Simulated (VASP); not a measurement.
# BePd (P4/mmm) in VASP: a series of runs, part 2 of 2

VASP 6.6.1. The steps go on from the part before.

## (3) Single point, PBEsol (strain +0.000 along x and y, +0.030 along z)

INCAR

```
PREC = Accurate ; ENCUT = 520
EDIFF = 1E-6 ; ISMEAR = 0
SIGMA = 0.15 ; LREAL = F
LASPH = T ; NELM = 60
ALGO = Normal ; ISIF = 2
LWAVE = F ; LCHARG = F
GGA = PS ; NBANDS = 13
```

KPOINTS

```
regular mesh
0
Gamma
  16 16 16
```

POSCAR

```
BePd
1.0
    2.8130000000      0.0000000000      0.0000000000
    0.0000000000      2.8130000000      0.0000000000
    0.0000000000      0.0000000000      2.8973900000
Be Pd
1 1
Direct
    0.0000000000      0.0000000000      0.0000000000
    0.5000000000      0.5000000000      0.5000000000
```

Potentials or basis: VASP PAW PBE potentials, release 64 (Be, Pd).

The run is started by

```
$ cat potpaw_PBE.64/Be/POTCAR potpaw_PBE.64/Pd/POTCAR > POTCAR
$ mpirun -np 1 vasp_std > vasp.out
```

OUTCAR:

```text
PREC = Accurate
   ENCUT = 520
   EDIFF = 1E-6
   ISMEAR = 0
   LREAL = F
   LASPH = T
   NELM = 60
   ISIF = 2
   GGA = PS

 ion  position               nearest neighbor table
   1  0.000  0.000  0.000-   2 2.46   2 2.46   2 2.46   2 2.46   2 2.46   2 2.46   2 2.46   2 2.46

   2  0.500  0.500  0.500-   1 2.46   1 2.46   1 2.46   1 2.46   1 2.46   1 2.46   1 2.46   1 2.46

  LATTYP: Found a simple tetragonal cell.
 ALAT       =     2.8130000000
 C/A-ratio  =     1.0300000000

  Lattice vectors:

 A1 = (   2.8130000000,   0.0000000000,   0.0000000000)
 A2 = (   0.0000000000,   2.8130000000,   0.0000000000)
 A3 = (   0.0000000000,   0.0000000000,   2.8973900000)

Analysis of symmetry for initial positions (statically):
=====================================================================
 Subroutine PRICEL returns:
 Original cell was already a primitive cell.

 Routine SETGRP: Setting up the symmetry group for a
 simple tetragonal supercell.

 Subroutine GETGRP returns: Found 16 space group operations
 (whereof 16 operations were pure point group operations)
 out of a pool of 16 trial point group operations.

The static configuration has the point symmetry D_4h.

Analysis of symmetry for dynamics (positions and initial velocities):
=====================================================================
 Subroutine PRICEL returns:
 Original cell was already a primitive cell.

 Routine SETGRP: Setting up the symmetry group for a
 simple tetragonal supercell.

 Subroutine GETGRP returns: Found 16 space group operations
 (whereof 16 operations were pure point group operations)
 out of a pool of 16 trial point group operations.

The dynamic configuration has the point symmetry D_4h.

 Subroutine INISYM returns: Found 16 space group operations
 (whereof 16 operations are pure point group operations),
 and found     1 'primitive' translations

----------------------------------------------------------------------------------------

[... 116 lines left out ...]
   LORBIT       =      0    0 simple, 1 ext, 2 COOP (PROOUT), +10 PAW based schemes
   GGA     = PS    functional components
   LHFCALC =     F    Hartree Fock is set to
   AEXX    =    0.0000 exact exchange contribution
   IVDW    =     0    specifies the selected vdW correction
   LEPSILON=     F    determine dielectric tensor
   LRPA    =     F    only Hartree local field effects (RPA)
 non-spin polarized calculation
 Gauss-broadening in eV      SIGMA  =   0.15
  energy-cutoff  :      520.00
  volume of cell :       22.93
 maximum number of plane-waves:       636
 NGX is ok and might be reduce to    24
   NGX = 11   NGY = 11   NGZ = 11

 number of electron      12.0000000 magnetization

 Free energy of the ion-electron system (eV)
  ---------------------------------------------------
  ext. energy  EPLUGINS =         0.00000000
  ---------------------------------------------------
  free energy    TOTEN  =       -11.18943765 eV

  energy without entropy =      -11.18090377  energy(sigma->0) =      -11.18517071

 E-fermi :   9.3374     XC(G=0): -12.3508

 val. band max:        9.3337585511   @ k =   0.3750   0.1875   0.5000
 cond. band min:       9.3423951546   @ k =   0.1875   0.0625   0.4375
 fundamental gap:      0.0086366034
 Fermi energy:         9.3373873813

 k-point     1 :       0.0000    0.0000    0.0000
  band No.  band energies     occupation
      1      -0.1086      2.00000
      2       3.9173      2.00000
      3       4.0085      2.00000
      4       7.0550      2.00000
      5       7.0550      2.00000
      6       7.1759      2.00000
      7      14.1343      0.00000
      8      14.9785      0.00000
      9      14.9785      0.00000
     10      23.1612      0.00000
     11      23.5553      0.00000
     12      25.7475      0.00000
     13      32.2105      0.00000
[... 354 lines left out ...]
  band No.  band energies     occupation
      1       2.9241      2.00000
      2       4.2428      2.00000
      3       4.6713      2.00000
      4       5.5017      2.00000
      5       6.2920      2.00000
      6       7.0033      2.00000
      7       9.4336      0.36433
      8      18.0363      0.00000
      9      18.9477      0.00000
     10      21.2548      0.00000
     11      22.2475      0.00000
     12      23.8760      0.00000
     13      25.4773      0.00000

 [... further k-points ...]
[... 5 lines left out ...]
  --------------------------------------------------------------------------------------
  -------------------------------------------------------------------------------------
  Total       -1.1140672     -1.1140672     -1.0856702      0.0000000      0.0000000      0.0000000
  in kB      -77.8530331    -77.8530331    -75.8686001      0.0000000      0.0000000      0.0000000
  external PRESSURE =     -77.1915554 kB  Pullay stress =       0.0000000 kB

 VOLUME and BASIS-vectors are now :
 -----------------------------------------------------------------------------
  energy-cutoff  :      520.00
  volume of cell :       22.93
      direct lattice vectors                 reciprocal lattice vectors
     2.813000000  0.000000000  0.000000000     0.355492357  0.000000000  0.000000000
     0.000000000  2.813000000  0.000000000     0.000000000  0.355492357  0.000000000
     0.000000000  0.000000000  2.897390000     0.000000000  0.000000000  0.345138211

 POSITION                                       TOTAL-FORCE (eV/Angst)
 -----------------------------------------------------------------------------------
      0.00000      0.00000      0.00000         0.000000      0.000000      0.000000
      1.40650      1.40650      1.44870         0.000000      0.000000      0.000000
 -----------------------------------------------------------------------------------
    total drift:                                0.000000     -0.000000     -0.000000

  FREE ENERGIE OF THE ION-ELECTRON SYSTEM (eV)
  ---------------------------------------------------
  free  energy   TOTEN  =       -11.1894376529 eV

  energy  without entropy=      -11.1809037693  energy(sigma->0) =      -11.18517071
```

stdout:

```text
POSCAR found type information on POSCAR BePd
 POSCAR found :  2 types and       2 ions
 scaLAPACK will be used
 -----------------------------------------------------------------------------
|                                                                             |
|                                                                             |
|     You enforced a specific xc type in the INCAR file but a different       |
|     I HOPE YOU KNOW WHAT YOU ARE DOING!                                     |
|                                                                             |
 -----------------------------------------------------------------------------

 LDA part: xc-table for (Slater+PW92), standard interpolation
 POSCAR, INCAR and KPOINTS ok, starting setup
 FFT: planning ... GRIDC
 FFT: planning ... GRID_SOFT
 FFT: planning ... GRID
 WAVECAR not read
 entering main loop
```

Wall time 25 s (1 thread of Intel Xeon 6975P-C (Granite Rapids), shared host); peak memory 0.24 GiB.

Results:

```yaml
Free_energy: -11.1894 eV
Pressure: -7.7 GPa
Band_gap_on_the_k_mesh: zero (bands 6 and 7 overlap by 5.99 eV)
```

Levels at points of the mesh, in eV from the Fermi level:
```tsv
k point	band 2	band 3	band 4	band 5	band 6	band 7	band 8	band 9	band 10	band 11
(0.00, 0.00, 0.00)	-5.42	-5.33	-2.28	-2.28	-2.16	4.80	5.64	5.64	13.82	14.22
(0.50, 0.00, 0.00)	-4.86	-4.48	-3.91	-3.65	-2.13	0.12	9.81	10.24	11.30	13.83
(0.50, 0.50, 0.00)	-4.53	-3.34	-3.34	-1.62	-1.62	-1.16	5.56	6.03	8.38	15.18
(0.00, 0.00, 0.50)	-5.01	-4.77	-3.61	-3.61	-2.05	-0.31	10.12	10.12	11.51	14.66
(0.50, 0.00, 0.50)	-4.77	-3.20	-3.09	-1.86	-1.73	-1.30	5.16	5.76	8.93	15.76
(0.50, 0.50, 0.50)	-6.10	-6.10	-1.26	-1.11	4.67	5.50	5.52	5.52	6.48	6.48
```

Caveat: the cell differs from its parent crystal (strain +0.000 along x and y, +0.030 along z); the cell stands under tension; the PAW data sets were made with another functional, which shifts forces and pressure a little.
